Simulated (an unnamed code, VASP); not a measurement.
# Te24Mo11W (Mo0.91W0.09Te2, monoclinic 1T') in two plane-wave programs, part 2 of 2

One calculation is typed for both programs; each brings its own data sets. How far apart do they land? The cell is invented: As first built, before any earlier steps moved the atoms or strained the cell (in the runner's words): 1x3x1 conventional cells of the Te2Mo type (36 atoms: 11 Mo, 24 Te, 1 W); Mo/W share their sites, the best of 600 random draws by like-pair counts in two shells; start lattice of Te2Mo; atoms moved at random by 0.02 A. It may not be a known or stable phase. Of the first pair: The structure shown is the start of the unnamed-code relaxation below; VASP solves that cell, so the two are compared at the walk's first step.

VASP 6.6.1 and the unnamed code.

So far: Starting point; the unnamed code: relaxation, PBE.

## (3) VASP: single point, PBE, start cell, pair 1

Level of this step: PBE, no spin polarisation; plane waves and PAW (Mo_sv, Te, W); invented cell (VASP).

The same cell, functional, mesh and smearing now go to VASP, with its own data sets.

Lines of VASP's logs that name or quote its potential files are left out.

File INCAR:

```
SYSTEM = Te24Mo11W
PREC = Accurate
ENCUT = 520
EDIFF = 1E-06
NELM = 120
ISMEAR = 1
SIGMA = 0.15
LREAL = Auto
ALGO = Normal
GGA = PE
NBANDS = 180
LASPH = .TRUE.
LORBIT = 11
LWAVE = .FALSE.
LCHARG = .FALSE.
ISIF = 2
ISYM = 0
GGA_COMPAT = .FALSE.
EFERMI = MIDGAP
KPAR = 4
```

File POSCAR:

```
Te24Mo11W
1.0
    6.3643000000      0.0000200000      0.0963700000
    0.0000300000     10.4322700000      0.0002400000
   -0.7414100000      0.0003100000     15.4017700000
Mo Te W
11 24 1
Direct
    0.3208669691      0.2495656820      0.5064689418
    0.1796296932      0.0833562087      0.0062310423
    0.8172966417      0.2500199769      0.9927415562
    0.3207149957      0.5832993822      0.5062569240
    0.6808174337      0.4175058339      0.4928972074
    0.1796148403      0.4167160618      0.0062519117
    0.8172959785      0.5833606590      0.9927493515
    0.3208641259      0.9170330692      0.5064715443
    0.6808160261      0.7491019294      0.4928985419
    0.1796276112      0.7500088162      0.0062401455
    0.8172788582      0.9167109269      0.9927507569
    0.5669863443      0.2505567365      0.3649515213
    0.4346125853      0.0832891110      0.6348813413
    0.5768760091      0.0833719854      0.0948388692
    0.4200062451      0.2500521277      0.9041599755
    0.0855008429      0.2500277300      0.1338807343
    0.9114568943      0.0833676268      0.8650916674
    0.0626638149      0.0833062631      0.4042484140
    0.9367622055      0.2500699133      0.5948708629
    0.5663763613      0.5833126947      0.3649891094
    0.4347730262      0.4167736045      0.6339791399
    0.5769037252      0.4166839113      0.0948205163
    0.4200190159      0.5833640534      0.9041482089
    0.0854710448      0.5833588259      0.1339081904
    0.9114405299      0.4167083090      0.8650995610
    0.0639529179      0.4166277711      0.4042676177
    0.9376016072      0.5832955562      0.5952110272
    0.5669984592      0.9160782386      0.3649475677
    0.4348014999      0.7498171322      0.6339672793
    0.5769030621      0.7500245934      0.0948283117
    0.4200034074      0.9166855641      0.9041625909
    0.0854830597      0.9166803375      0.1338899357
    0.9114391109      0.7500394056      0.8651008685
    0.0639672000      0.7499876247      0.4042688265
    0.9367578573      0.9165308085      0.5948605049
    0.6789422723      0.0833120308      0.4929725829
```

File KPOINTS:

```
Points of the shifted mesh
16
Reciprocal
 0.1250000000  0.2500000000  0.2500000000 1
 0.1250000000  0.2500000000  0.7500000000 1
 0.1250000000  0.7500000000  0.2500000000 1
 0.1250000000  0.7500000000  0.7500000000 1
 0.3750000000  0.2500000000  0.2500000000 1
 0.3750000000  0.2500000000  0.7500000000 1
 0.3750000000  0.7500000000  0.2500000000 1
 0.3750000000  0.7500000000  0.7500000000 1
 0.6250000000  0.2500000000  0.2500000000 1
 0.6250000000  0.2500000000  0.7500000000 1
 0.6250000000  0.7500000000  0.2500000000 1
 0.6250000000  0.7500000000  0.7500000000 1
 0.8750000000  0.2500000000  0.2500000000 1
 0.8750000000  0.2500000000  0.7500000000 1
 0.8750000000  0.7500000000  0.2500000000 1
 0.8750000000  0.7500000000  0.7500000000 1
```

Potentials, in the order of the species: Mo_sv, Te and W (PBE family, release 64).

Run with:

```bash
mpirun -np 4 vasp_std
```

Numbers of over 12 decimals in the logs are rounded to 6 here.

Output:

```text
[banner, memory and clock lines left out]
running    4 mpi-ranks, on    1 nodes
[...]
|                                                                             |
|           W    W    AA    RRRRR   N    N  II  N    N   GGGG   !!!           |
|           W    W   A  A   R    R  NN   N  II  NN   N  G    G  !!!           |
|           W    W  A    A  R    R  N N  N  II  N N  N  G       !!!           |
|           W WW W  AAAAAA  RRRRR   N  N N  II  N  N N  G  GGG   !            |
|           WW  WW  A    A  R   R   N   NN  II  N   NN  G    G                |
|           W    W  A    A  R    R  N    N  II  N    N   GGGG   !!!           |
|                                                                             |
|     Inconsistent Bravais lattice types found for crystalline and            |
|     reciprocal lattice:                                                     |
|                                                                             |
|        Crystalline: triclinic                                               |
[...]
|                                                                             |
|     Suggested SOLUTIONS:                                                    |
|      ) Refine the lattice parameters of your structure,                     |
|      ) and/or try changing SYMPREC.                                         |
|                                                                             |

 LDA part: xc-table for (Slater+PW92), standard interpolation
 POSCAR, INCAR and KPOINTS ok, starting setup
[...]
entering main loop
       N       E                     dE             d eps       ncg     rms          rms(c)
DAV:   1     0.242635955509E+04    0.24264E+04   -0.15275E+05  6976   0.149E+03
DAV:   2    -0.165735848495E+02   -0.24429E+04   -0.23712E+04  7048   0.333E+02
DAV:   3    -0.215253115639E+03   -0.19868E+03   -0.19106E+03  7040   0.818E+01
DAV:   4    -0.225021781735E+03   -0.97687E+01   -0.96368E+01  7280   0.163E+01
[...]
DAV:  20    -0.217564342002E+03    0.28688E-05   -0.18292E-05  7328   0.105E-02    0.137E-02
DAV:  21    -0.217564340893E+03    0.11092E-05   -0.35627E-06  5088   0.506E-03    0.631E-03
DAV:  22    -0.217564340986E+03   -0.93169E-07   -0.54401E-07  3464   0.212E-03
   1 F= -.21756434E+03 E0= -.21757830E+03  d E =0.418643E-01
```

Parts of OUTCAR (step 3):

```text
  Total       -0.0410492     -0.3430208      0.6309485      0.0002558     -0.0000316      0.1098039
  in kB       -0.0642686     -0.5370497      0.9878430      0.0004006     -0.0000495      0.1719142
  external PRESSURE =       0.1288416 kB  Pullay stress =       0.0000000 kB

 POSITION                                       TOTAL-FORCE (eV/Angst)
 -----------------------------------------------------------------------------------
      1.66660      2.60370      7.83150         0.011150     -0.012514     -0.006308
      1.13860      0.86960      0.11330         0.005842      0.000030     -0.006089
      4.46550      2.60860     15.36880        -0.007343      0.000817      0.008916
      1.66580      6.08530      7.82830        -0.003794     -0.000480     -0.002591
      3.96750      4.35570      7.65720         0.004218     -0.013089      0.004891
      1.13850      4.34730      0.11370         0.006498      0.000756     -0.009987
      4.46550      6.08610     15.36900        -0.005977      0.000770      0.007405
      1.66660      9.56690      7.83170         0.012075      0.013581     -0.008616
      3.96750      7.81500      7.65730         0.005927      0.013600      0.002759
      1.13860      7.82430      0.11360         0.005875      0.000570     -0.006365
      4.46540      9.56370     15.36910        -0.004926     -0.001386      0.006526
      3.33790      2.61400      5.67560         0.011833     -0.025322      0.024340
      2.29530      0.86910      9.82020         0.019191     -0.000471     -0.027377
      3.60110      0.86980      1.51630         0.003048     -0.010227      0.001674
[...]
-----------------------------------------------------------------------------------
    total drift:                               -0.008387     -0.005635     -0.005204

  FREE ENERGIE OF THE ION-ELECTRON SYSTEM (eV)
  ---------------------------------------------------
  free  energy   TOTEN  =      -217.5643409861 eV

  energy  without entropy=     -217.6062052926  energy(sigma->0) =     -217.57829575

[... 3 further parts left out ...]
[key lines of the parts left out:]
E-fermi :   6.6982
```

The gap is under twice the smearing width, so the edge states are partly filled and the run can't tell a small gap from a semimetal.

## (4) Differences

Known differences besides the potentials themselves: the data sets hold 566 valence electrons in the unnamed code (on PAW files that the input asks for by source) and 304 in VASP; the cutoff is 760 eV in the unnamed code and 520 eV in VASP (PREC = Accurate, projectors in real space). Total energies have different zeros and are not compared.

The largest component of a force difference here is 33 meV/Å.

## (5) the unnamed code: relaxation, PBE

This run makes the geometry at which the two programs are then compared. The cell compared in this pair holds 1051.67 Å³, against 1023.33 Å³ for the pair before.

The structure compared here is the end of the unnamed-code relaxation.

This is the run of step 2 again, met here at its other cell.

## (6) VASP: single point, PBE, relaxed cell, pair 2

The same cell, functional, mesh and smearing now go to VASP, with its own data sets.

INCAR, as its differences from that of step 3:

```diff
@@ -2,3 +2,3 @@
 PREC = Accurate
-ENCUT = 520
+ENCUT = 600
 EDIFF = 1E-06
```

File POSCAR:

```
Te24Mo11W
1.0
    6.3636130000      0.0000220000      0.1557610000
    0.0000400000     10.4300900000     -0.0000950000
   -0.6040880000     -0.0001960000     15.8300410000
Mo Te W
11 24 1
Direct
    0.3205200000      0.2496100000      0.5061400000
    0.1792300000      0.0833300000      0.0060300000
    0.8177000000      0.2499900000      0.9932000000
    0.3205000000      0.5833300000      0.5058900000
    0.6810400000      0.4174900000      0.4930200000
    0.1792100000      0.4166900000      0.0060300000
    0.8176700000      0.5833300000      0.9931900000
    0.3205200000      0.9170500000      0.5061400000
    0.6810400000      0.7491800000      0.4930200000
    0.1792200000      0.7499800000      0.0060300000
    0.8176900000      0.9166800000      0.9932000000
    0.5731600000      0.2506000000      0.3684600000
    0.4284400000      0.0833300000      0.6311100000
    0.5721400000      0.0833500000      0.0924500000
    0.4247700000      0.2500000000      0.9067900000
    0.0797500000      0.2500200000      0.1303500000
    0.9172000000      0.0833300000      0.8688800000
    0.0672600000      0.0833400000      0.4066300000
    0.9323700000      0.2501200000      0.5922600000
    0.5729400000      0.5833300000      0.3685300000
    0.4284300000      0.4168600000      0.6302300000
    0.5721300000      0.4166600000      0.0924400000
    0.4247600000      0.5833200000      0.9067700000
    0.0796700000      0.5833400000      0.1303600000
    0.9172000000      0.4166600000      0.8688800000
    0.0683600000      0.4166700000      0.4066700000
    0.9330700000      0.5833400000      0.5925200000
    0.5731600000      0.9160600000      0.3684500000
    0.4284400000      0.7498200000      0.6302300000
    0.5721300000      0.7500000000      0.0924400000
    0.4247700000      0.9166600000      0.9067900000
    0.0797400000      0.9166600000      0.1303500000
    0.9171900000      0.7500000000      0.8688800000
    0.0683700000      0.7500000000      0.4066700000
    0.9323800000      0.9165500000      0.5922500000
    0.6793600000      0.0833300000      0.4930300000
```

KPOINTS is that of step 3.

Run with:

```bash
mpirun -np 4 vasp_std
```

Output:

```text
[banner, memory and clock lines left out]
running    4 mpi-ranks, on    1 nodes
[...]
[... a notice as in an earlier step ...]

 LDA part: xc-table for (Slater+PW92), standard interpolation
 POSCAR, INCAR and KPOINTS ok, starting setup
[...]
entering main loop
       N       E                     dE             d eps       ncg     rms          rms(c)
DAV:   1     0.264070164302E+04    0.26407E+04   -0.16276E+05  6864   0.166E+03
DAV:   2    -0.776119808914E+01   -0.26485E+04   -0.25780E+04  7028   0.352E+02
DAV:   3    -0.214757549014E+03   -0.20700E+03   -0.19930E+03  7024   0.857E+01
DAV:   4    -0.225056351603E+03   -0.10299E+02   -0.10160E+02  7360   0.169E+01
[...]
DAV:  19    -0.217579343954E+03   -0.86737E-05   -0.11563E-05  6408   0.100E-02    0.452E-02
DAV:  20    -0.217579343537E+03    0.41760E-06   -0.19487E-05  7096   0.118E-02    0.128E-02
DAV:  21    -0.217579342764E+03    0.77206E-06   -0.44136E-06  5720   0.608E-03
   1 F= -.21757934E+03 E0= -.21759480E+03  d E =0.463722E-01
```

Hardware: 4 MPI ranks of AMD EPYC 7R43 (Zen 3), shared host.

OUTCAR, selected parts (step 6):

```text
  Total       -0.4575574     -0.8510531     -0.3799032     -0.0013499      0.0019777      0.0422631
  in kB       -0.6970707     -1.2965459     -0.5787676     -0.0020565      0.0030130      0.0643862
  external PRESSURE =      -0.8574614 kB  Pullay stress =       0.0000000 kB

 POSITION                                       TOTAL-FORCE (eV/Angst)
 -----------------------------------------------------------------------------------
      1.73392      2.60336      8.06212         0.017981     -0.013982     -0.002238
      1.13691      0.86914      0.12336         0.011945      0.000771      0.012343
      4.60356      2.60724     15.84974        -0.011058      0.001498     -0.012616
      1.73396      6.08409      8.05813        -0.013964      0.000776      0.004508
      4.03606      4.35438      7.91057         0.012918     -0.012868     -0.004468
      1.13680      4.34612      0.12333         0.012632     -0.001005      0.012206
      4.60338      6.08401     15.84954        -0.009962      0.000232     -0.010886
      1.73395      9.56482      8.06205         0.018623      0.014879     -0.003946
      4.03608      7.81393      7.91054         0.012887      0.012981     -0.005823
      1.13687      7.82236      0.12330         0.011493      0.000746      0.011671
      4.60352      9.56088     15.84967        -0.010605     -0.001420     -0.012042
      3.42480      2.61372      5.92199         0.009328     -0.024616      0.028709
      2.34518      0.86903     10.05722         0.039080      0.000190     -0.048795
      3.58503      0.86934      1.55260        -0.015456      0.000677     -0.001622
[...]
-----------------------------------------------------------------------------------
    total drift:                               -0.044420     -0.003385      0.026097

  FREE ENERGIE OF THE ION-ELECTRON SYSTEM (eV)
  ---------------------------------------------------
  free  energy   TOTEN  =      -217.5793427644 eV

  energy  without entropy=     -217.6257149908  energy(sigma->0) =     -217.59480017

[... 1 part as in an earlier step ...]

[... 2 further parts left out ...]
[key lines of the parts left out:]
E-fermi :   6.4216
```

The run ends at a pressure of -0.09 GPa, with forces up to 0.063 eV/Å.

## (7) Comparison

What differs besides the data sets and the points named for the pairs above, as far as they apply: the data sets hold 566 valence electrons in the unnamed code (on PAW files that the input asks for by source) and 304 in VASP; the cutoff is 760 eV in the unnamed code and 600 eV in VASP (PREC = Accurate, projectors in real space); the unnamed code's pressure holds a Pulay correction, VASP's none. Total energies have different zeros and are not compared.

The two programs side by side:

| quantity | unnamed code | VASP | difference |
| --- | --- | --- | --- |
| pressure (GPa) | -0.02 | -0.09 | +0.07 |

The largest component of a force difference here is 46 meV/Å.

## (8) Outcome

- r.m.s. force difference (single point, PBE, start cell, pair 1): 10 meV/Å
- r.m.s. force difference (single point, PBE, relaxed cell, pair 2): 13 meV/Å

In words: The r.m.s. force difference is 13 meV/Å (single point, PBE, relaxed cell, pair 2), beyond the 12 meV/Å picked in this series as the mark of a large difference. The data sets hold unlike numbers of valence electrons (566 in the unnamed code and 304 in VASP), so part of the differences may come from the potentials. What causes the difference of the single point, PBE, relaxed cell, pair 2 pair stays open here. Such differences can come from data sets, numerical settings and the points named under the comparisons, not from the functional's error against experiment.

[Lines on the potential files, build, host, timing and source positions are cut from VASP's logs without a mark.]

[Logs are printed without paths, hosts, clocks, repeated set-up lines and the standing remarks that a program may print on its own settings, such as how far it seeks lower states.]

[Hosts, paths, dates, database ids (printed as entryN), source tags and the programs' standing remarks are cut or masked in the printed files.]

[VASP runs that did not converge can be left out without a line of their own.]
